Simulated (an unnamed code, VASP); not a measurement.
# CdTe: VASP beside the unnamed code, part 2 of 2

Aim: how closely do two programs agree when they are given the same cell, functional and k mesh?

VASP 6.6.1 and the unnamed code.

So far: Starting point; the unnamed code: relaxation of cell and atoms, r2SCAN with rVV10.

### Step 3. VASP: relaxation of cell and atoms, r2SCAN with rVV10

Level of this step: r2SCAN with rVV10; plane waves and PAW (Te, Cd) (VASP).

The same cell, functional, mesh and smearing now go to VASP, with its own data sets and cutoff.

Lines of VASP's logs that name or quote its potential files are left out.

INCAR

```
SYSTEM = CdTe
PREC = Accurate
ENCUT = 450
EDIFF = 1E-06
NELM = 100
ISMEAR = 0
SIGMA = 0.03
LREAL = .FALSE.
ALGO = Normal
METAGGA = R2SCAN
LUSE_VDW = .TRUE.
IVDW_NL = 2
BPARAM = 11.95
CPARAM = 0.0093
LASPH = .TRUE.
NBANDS = 15
LORBIT = 11
LWAVE = .FALSE.
LCHARG = .FALSE.
KPAR = 4
IBRION = 2
NSW = 50
ISIF = 3
EDIFFG = -0.004
```

POSCAR

```
CdTe
1.0
    0.0000000000      3.2720812943      3.2720812943
    3.2720812943      0.0000000000      3.2720812943
    3.2720812943      3.2720812943      0.0000000000
Te Cd
1 1
Direct
    0.7500000000      0.7500000000      0.7500000000
    0.0000000000      0.0000000000      0.0000000000
```

KPOINTS

```
Automatic mesh
0
Gamma
6 6 6
0 0 0
```

The projector-augmented-wave data sets are Te and Cd (PBE family, release 64).

The run is started by

```console
> mpirun -np 4 vasp_std
```

Numbers of over 12 decimals in the logs are rounded to 6 here.

Log:

```text
[banner, memory and clock lines left out]
running    4 mpi-ranks, on    1 nodes
 distrk:  each k-point on    1 cores,    4 groups
 distr:  one band on    1 cores,    1 groups

 POSCAR found type information on POSCAR TeCd
 POSCAR found :  2 types and       2 ions
|                                                                             |
|               ----> ADVICE to this user running VASP <----                  |
|                                                                             |
|     You have switched on vdW-DFT.                                           |
|     This routine was written and supplied by Jiri Klimes. We recommend      |
|     that you carefully read and cite the following publications:            |
|       J. Klimes, D.R. Bowler, A. Michelides                                 |
|          J. Phys.: Cond Matt. 22 022201 (2010)                              |
|       J. Klimes, D.R. Bowler, A. Michelides                                 |
|          Phys. Rev. B. 83, 195131 (2011)                                    |
|     and references therein.                                                 |
|                                                                             |

|                                                                             |
|               ----> ADVICE to this user running VASP <----                  |
|                                                                             |
|     You enforced a specific xc type in the INCAR file but a different       |
|     [... a line on the potential file left out ...]
|     I HOPE YOU KNOW WHAT YOU ARE DOING!                                     |
|                                                                             |

 LDA part: xc-table for (None), standard interpolation
 POSCAR, INCAR and KPOINTS ok, starting setup
 FFT: planning ... GRIDC
 FFT: planning ... GRID_SOFT
 FFT: planning ... GRID
 WAVECAR not read
 entering main loop
       N       E                     dE             d eps       ncg     rms          rms(c)
Total rVV10 correction in eV:      0.6292501    24.0396412
Total rVV10 correction in eV:      0.6292501    24.0396412
Total rVV10 correction in eV:      0.6292501    24.0396412
Total rVV10 correction in eV:      0.6292501    24.0396412
DAV:   1     0.408747205569E+02    0.40875E+02   -0.76962E+03   504   0.933E+02
DAV:   2    -0.475104966263E+02   -0.88385E+02   -0.84896E+02   585   0.234E+02
DAV:   3    -0.505623355385E+02   -0.30518E+01   -0.30468E+01   564   0.449E+01
DAV:   4    -0.505865271900E+02   -0.24192E-01   -0.24191E-01   740   0.353E+00
DAV:   5    -0.505866639623E+02   -0.13677E-03   -0.13677E-03   606   0.187E-01    0.521E+00
Total rVV10 correction in eV:      0.6294958    24.0396414
Total rVV10 correction in eV:      0.6294958    24.0396414
Total rVV10 correction in eV:      0.6294958    24.0396414
Total rVV10 correction in eV:      0.6294958    24.0396414
DAV:   6    -0.460152076076E+02    0.45715E+01   -0.30228E+00   494   0.225E+01    0.664E+00
Total rVV10 correction in eV:      0.6318619    24.0396414
Total rVV10 correction in eV:      0.6318619    24.0396414
Total rVV10 correction in eV:      0.6318619    24.0396414
Total rVV10 correction in eV:      0.6318619    24.0396414
DAV:   7    -0.459861544455E+02    0.29053E-01   -0.11597E-01   543   0.379E+00    0.439E+00
Total rVV10 correction in eV:      0.6369178    24.0396414
Total rVV10 correction in eV:      0.6369178    24.0396414
Total rVV10 correction in eV:      0.6369178    24.0396414
Total rVV10 correction in eV:      0.6369178    24.0396414
DAV:   8    -0.459968703715E+02   -0.10716E-01   -0.79113E-02   557   0.309E+00    0.901E-01
Total rVV10 correction in eV:      0.6387746    24.0396414
Total rVV10 correction in eV:      0.6387746    24.0396414
Total rVV10 correction in eV:      0.6387746    24.0396414
Total rVV10 correction in eV:      0.6387746    24.0396414
Total rVV10 correction in eV:      0.6385181    24.0396414
Total rVV10 correction in eV:      0.6385181    24.0396414
Total rVV10 correction in eV:      0.6385181    24.0396414
Total rVV10 correction in eV:      0.6385181    24.0396414
DAV:  10    -0.459998024584E+02    0.28721E-03   -0.19837E-03   557   0.498E-01    0.647E-02
Total rVV10 correction in eV:      0.6385456    24.0396414
Total rVV10 correction in eV:      0.6385456    24.0396414
Total rVV10 correction in eV:      0.6385456    24.0396414
Total rVV10 correction in eV:      0.6385456    24.0396414
DAV:  11    -0.459997965980E+02    0.58604E-05   -0.10239E-04   599   0.137E-01    0.447E-02
Total rVV10 correction in eV:      0.6386470    24.0396414
Total rVV10 correction in eV:      0.6386470    24.0396414
Total rVV10 correction in eV:      0.6386470    24.0396414
Total rVV10 correction in eV:      0.6386470    24.0396414
DAV:  12    -0.459998078142E+02   -0.11216E-04   -0.54962E-05   536   0.933E-02    0.193E-02
Total rVV10 correction in eV:      0.6386701    24.0396414
Total rVV10 correction in eV:      0.6386701    24.0396414
Total rVV10 correction in eV:      0.6386701    24.0396414
Total rVV10 correction in eV:      0.6386701    24.0396414
DAV:  13    -0.459998040513E+02    0.37629E-05   -0.11158E-05   613   0.440E-02    0.745E-03
Total rVV10 correction in eV:      0.6386691    24.0396414
Total rVV10 correction in eV:      0.6386691    24.0396414
[...]
Total rVV10 correction in eV:      0.6386497    24.0396414
Total rVV10 correction in eV:      0.6386592    24.0396414
Total rVV10 correction in eV:      0.6386592    24.0396414
Total rVV10 correction in eV:      0.6386592    24.0396414
Total rVV10 correction in eV:      0.6386592    24.0396414
   1 F= -.45999804E+02 E0= -.45999804E+02  d E =-.459998E+02
 curvature:   0.00 expect dE= 0.000E+00 dE for cont linesearch  0.000E+00
 trial: gam= 0.00000 g(F)=  0.341E-45 g(S)=  0.202E-02 ort = 0.000E+00 (trialstep = 0.100E+01)
 search vector abs. value=  0.202E-02
 bond charge predicted
       N       E                     dE             d eps       ncg     rms          rms(c)
Total rVV10 correction in eV:      0.6388801    24.0396414
Total rVV10 correction in eV:      0.6388801    24.0396414
Total rVV10 correction in eV:      0.6388801    24.0396414
Total rVV10 correction in eV:      0.6388801    24.0396414
DAV:   1    -0.460233789429E+02   -0.23575E-01   -0.47642E-01   536   0.820E+00    0.118E+00
Total rVV10 correction in eV:      0.6369705    24.0396418
Total rVV10 correction in eV:      0.6369705    24.0396418
Total rVV10 correction in eV:      0.6369705    24.0396418
Total rVV10 correction in eV:      0.6369705    24.0396418
DAV:   2    -0.460023598286E+02    0.21019E-01   -0.53247E-02   494   0.337E+00    0.385E-01
Total rVV10 correction in eV:      0.6360752    24.0396418
Total rVV10 correction in eV:      0.6360752    24.0396418
Total rVV10 correction in eV:      0.6360752    24.0396418
Total rVV10 correction in eV:      0.6360752    24.0396418
DAV:   3    -0.460006858707E+02    0.16740E-02   -0.42881E-03   501   0.734E-01    0.326E-01
Total rVV10 correction in eV:      0.6354234    24.0396418
Total rVV10 correction in eV:      0.6354234    24.0396418
Total rVV10 correction in eV:      0.6354234    24.0396418
Total rVV10 correction in eV:      0.6354234    24.0396418
DAV:   4    -0.460003599254E+02    0.32595E-03   -0.71614E-04   522   0.183E-01    0.511E-02
Total rVV10 correction in eV:      0.6354052    24.0396418
Total rVV10 correction in eV:      0.6354052    24.0396418
Total rVV10 correction in eV:      0.6354052    24.0396418
Total rVV10 correction in eV:      0.6354052    24.0396418
DAV:   5    -0.460003541594E+02    0.57660E-05   -0.46348E-05   550   0.741E-02    0.457E-02
Total rVV10 correction in eV:      0.6353528    24.0396418
Total rVV10 correction in eV:      0.6353528    24.0396418
Total rVV10 correction in eV:      0.6353528    24.0396418
Total rVV10 correction in eV:      0.6353528    24.0396418
DAV:   6    -0.460003618086E+02   -0.76492E-05   -0.21899E-05   522   0.373E-02    0.911E-03
Total rVV10 correction in eV:      0.6353260    24.0396418
Total rVV10 correction in eV:      0.6353260    24.0396418
Total rVV10 correction in eV:      0.6353260    24.0396418
Total rVV10 correction in eV:      0.6353260    24.0396418
DAV:   7    -0.460003611107E+02    0.69785E-06   -0.24934E-06   557   0.179E-02
Total rVV10 correction in eV:      0.6352878    24.0396418
Total rVV10 correction in eV:      0.6352878    24.0396418
Total rVV10 correction in eV:      0.6352878    24.0396418
Total rVV10 correction in eV:      0.6352878    24.0396418
Total rVV10 correction in eV:      0.6353005    24.0396418
Total rVV10 correction in eV:      0.6353005    24.0396418
Total rVV10 correction in eV:      0.6353005    24.0396418
Total rVV10 correction in eV:      0.6353005    24.0396418
   2 F= -.46000361E+02 E0= -.46000361E+02  d E =-.556845E-03
 trial-energy change:   -0.000557  1 .order   -0.000590   -0.002017    0.000837
 step:   0.6919(harm=  0.7067)  dis= 0.00000  next Energy=   -46.000491 (dE=-0.687E-03)
 bond charge predicted
       N       E                     dE             d eps       ncg     rms          rms(c)
Total rVV10 correction in eV:      0.6352334    24.0396418
Total rVV10 correction in eV:      0.6352334    24.0396418
Total rVV10 correction in eV:      0.6352334    24.0396418
Total rVV10 correction in eV:      0.6352334    24.0396418
DAV:   1    -0.460026653085E+02   -0.23035E-02   -0.45555E-02   536   0.255E+00    0.377E-01
Total rVV10 correction in eV:      0.6358115    24.0396417
Total rVV10 correction in eV:      0.6358115    24.0396417
Total rVV10 correction in eV:      0.6358115    24.0396417
Total rVV10 correction in eV:      0.6358115    24.0396417
DAV:   2    -0.460006981643E+02    0.19671E-02   -0.49173E-03   494   0.103E+00    0.122E-01
Total rVV10 correction in eV:      0.6360845    24.0396417
Total rVV10 correction in eV:      0.6360845    24.0396417
Total rVV10 correction in eV:      0.6360845    24.0396417
Total rVV10 correction in eV:      0.6360845    24.0396417
DAV:   3    -0.460005314769E+02    0.16669E-03   -0.41290E-04   501   0.231E-01    0.106E-01
Total rVV10 correction in eV:      0.6362911    24.0396417
Total rVV10 correction in eV:      0.6362911    24.0396417
Total rVV10 correction in eV:      0.6362911    24.0396417
Total rVV10 correction in eV:      0.6362911    24.0396417
DAV:   4    -0.460004859139E+02    0.45563E-04   -0.68347E-05   522   0.554E-02    0.155E-02
Total rVV10 correction in eV:      0.6363010    24.0396417
Total rVV10 correction in eV:      0.6363010    24.0396417
Total rVV10 correction in eV:      0.6363010    24.0396417
Total rVV10 correction in eV:      0.6363010    24.0396417
DAV:   5    -0.460004845315E+02    0.13824E-05   -0.38528E-06   564   0.203E-02    0.139E-02
Total rVV10 correction in eV:      0.6363176    24.0396417
Total rVV10 correction in eV:      0.6363176    24.0396417
Total rVV10 correction in eV:      0.6363176    24.0396417
Total rVV10 correction in eV:      0.6363176    24.0396417
DAV:   6    -0.460004836282E+02    0.90326E-06   -0.24143E-06   487   0.130E-02
Total rVV10 correction in eV:      0.6363412    24.0396417
Total rVV10 correction in eV:      0.6363412    24.0396417
Total rVV10 correction in eV:      0.6363412    24.0396417
Total rVV10 correction in eV:      0.6363412    24.0396417
Total rVV10 correction in eV:      0.6363256    24.0396417
Total rVV10 correction in eV:      0.6363256    24.0396417
Total rVV10 correction in eV:      0.6363256    24.0396417
Total rVV10 correction in eV:      0.6363256    24.0396417
   3 F= -.46000484E+02 E0= -.46000484E+02  d E =-.679362E-03
 curvature:  -0.35 expect dE=-0.209E-06 dE for cont linesearch -0.209E-06
 trial: gam=-0.01687 g(F)=  0.292E-45 g(S)=  0.594E-06 ort = 0.346E-04 (trialstep = 0.938E+00)
 search vector abs. value=  0.275E-09
 reached required accuracy - stopping structural energy minimisation
```

Parts of OUTCAR (step 3):

```text
ion  position               nearest neighbor table
   1  0.750  0.750  0.750-   2 2.83   2 2.83   2 2.83   2 2.83
   2  0.000  0.000  0.000-   1 2.83   1 2.83   1 2.83   1 2.83

  LATTYP: Found a face centered cubic cell.
 ALAT       =     6.5441625886

 Subroutine GETGRP returns: Found 24 space group operations
 (whereof 24 operations were pure point group operations)

The static configuration has the point symmetry T_d .

 Found     16 irreducible k-points:

   k-points           NKPTS =     16   k-points in BZ     NKDIM =     16   number of bands    NBANDS=     15

   dimension x,y,z NGX =    32 NGY =   32 NGZ =   32
   dimension x,y,z NGXF=    64 NGYF=   64 NGZF=   64

   ENCUT  =  450.0 eV  33.07 Ry    5.75 a.u.   8.00  8.00  8.00*2*pi/ulx,y,z

   NELECT =      18.0000    total number of electrons

 k-points in reciprocal lattice and weights: Automatic mesh
   0.00000000  0.00000000  0.00000000       0.005
   0.16666667  0.00000000  0.00000000       0.037
   0.33333333  0.00000000  0.00000000       0.037
   0.50000000  0.00000000  0.00000000       0.019
   0.16666667  0.16666667  0.00000000       0.028
   0.33333333  0.16666667  0.00000000       0.111
   0.50000000  0.16666667  0.00000000       0.111
  -0.33333333  0.16666667  0.00000000       0.111
  -0.16666667  0.16666667  0.00000000       0.056
[...]
-0.33333333  0.33333333  0.16666667       0.111
  -0.33333333  0.50000000  0.16666667       0.056

 average (electrostatic) potential at core
       1 -96.4883       2 -44.7573

 E-fermi :   2.0572

 k-point     1 :       0.0000    0.0000    0.0000
  band No.  band energies     occupation
    ...
      5      -6.3099      2.00000
      6      -6.3099      2.00000
      7       1.9027      2.00000
      8       1.9027      2.00000
      9       1.9027      2.00000
     10       3.0646      0.00000
     11       6.9210      0.00000
     12       6.9211      0.00000
     13       6.9211      0.00000
     14       9.6847      0.00000
    ...

 k-point     2 :       0.1667    0.0000    0.0000
  band No.  band energies     occupation
    ...
      5      -6.3110      2.00000
      6      -6.3110      2.00000
      7       0.2342      2.00000
      8       1.6805      2.00000
      9       1.6805      2.00000
     10       4.1070      0.00000
     11       6.9692      0.00000
     12       7.2583      0.00000
     13       7.2583      0.00000
     14      10.7047      0.00000
    ...

 k-point     3 :       0.3333    0.0000    0.0000
  band No.  band energies     occupation
    ...
      5      -6.3071      2.00000
      6      -6.2044      2.00000
      7      -1.6428      2.00000
      8       1.3041      2.00000
      9       1.3041      2.00000
     10       4.1908      0.00000
     11       7.5151      0.00000
     12       7.5151      0.00000
     13       8.4578      0.00000
     14      10.2971      0.00000
    ...

  Total       -0.0028651     -0.0028651     -0.0028651      0.0000000      0.0000000      0.0000000
  in kB       -0.0660678     -0.0660678     -0.0660678      0.0000000      0.0000000      0.0000000
  external PRESSURE =      -0.0660678 kB  Pullay stress =       0.0000000 kB

  energy-cutoff  :      450.00
  volume of cell :       69.48
      direct lattice vectors                 reciprocal lattice vectors
     0.000000000  3.262964542  3.262964542    -0.153234886  0.153234886  0.153234886
     3.262964542 -0.000000000  3.262964542     0.153234886 -0.153234886  0.153234886
     3.262964542  3.262964542  0.000000000     0.153234886  0.153234886 -0.153234886

 POSITION                                       TOTAL-FORCE (eV/Angst)
 -----------------------------------------------------------------------------------
      4.89445      4.89445      4.89445         0.000000     -0.000000     -0.000000
      0.00000     -0.00000      0.00000        -0.000000      0.000000      0.000000
 -----------------------------------------------------------------------------------
    total drift:                                0.000002      0.000002      0.000002

  FREE ENERGIE OF THE ION-ELECTRON SYSTEM (eV)
  ---------------------------------------------------
  free  energy   TOTEN  =       -46.0004836282 eV

  energy  without entropy=      -46.0004836282  energy(sigma->0) =      -46.00048363

 reached required accuracy - stopping structural energy minimisation

 total charge
# of ion       s       p       d       tot
------------------------------------------
    1        1.350   2.094   0.020   3.464
    2        0.445   0.302   9.546  10.293
--------------------------------------------------
tot          1.796   2.395   9.566  13.757

[... 3 further parts left out ...]
```

CONTCAR:

```
CdTe
   1.00000000000000
     0.0000000000000000    3.2629645416695205    3.2629645416695205
     3.2629645416695205   -0.0000000000000000    3.2629645416695205
     3.2629645416695205    3.2629645416695205    0.0000000000000000
  Te              Cd
     1     1
Direct
     0.7500000000000000    0.7500000000000000    0.7500000000000000
     0.0000000000000000    0.0000000000000000    0.0000000000000000
```

### Step 4. Differences

Known differences besides the PAW data sets themselves: VASP keeps PBE cores, the unnamed code makes them for the functional; both relaxations stop at a tolerance, which leaves soft axes loose, and VASP keeps its plane-wave basis; the data sets hold 36 valence electrons in the unnamed code (default PAW (the set named soft_2) files) and 18 in VASP; the cutoff is 500 eV in the unnamed code and 450 eV in VASP; the unnamed code adds a Pulay correction to the stress that steers its cell, VASP none. Total energies have different zeros and are not compared.

Compared:

| quantity | unnamed code | VASP | difference |
| --- | --- | --- | --- |
| volume (Å³) | 69.24 | 69.48 | -0.34 % |
| edge a after relaxation, in the typed setting (Å) | 4.609 | 4.614 | -0.11 % |

The walks stopped with -0.01 GPa left in the unnamed code and -0.01 GPa in VASP; each walk ends within a tolerance, so the volume difference is uncertain by about these residues over the bulk modulus, most in soft cells.

### Step 5. What came out

```json
{
  "difference in volume (relaxation of cell and atoms, r2SCAN with rVV10)": "-0.34 %"
}
```

What this shows: The difference in volume is -0.34 % (relaxation of cell and atoms, r2SCAN with rVV10), within the 1.2 % picked in this series as the mark of a large difference, as far as the stopping tolerances let one tell. How closely two codes agree says nothing of how well the functional describes the real material.

[Lines on the potential files, build, host, timing and source positions are cut from VASP's logs without a mark.]

[Logs are printed without paths, hosts, clocks, repeated set-up lines and the standing remarks that a program may print on its own settings, such as how far it seeks lower states.]

[Hosts, paths, dates, database ids (printed as entryN), source tags and the programs' standing remarks are cut or masked in the printed files.]
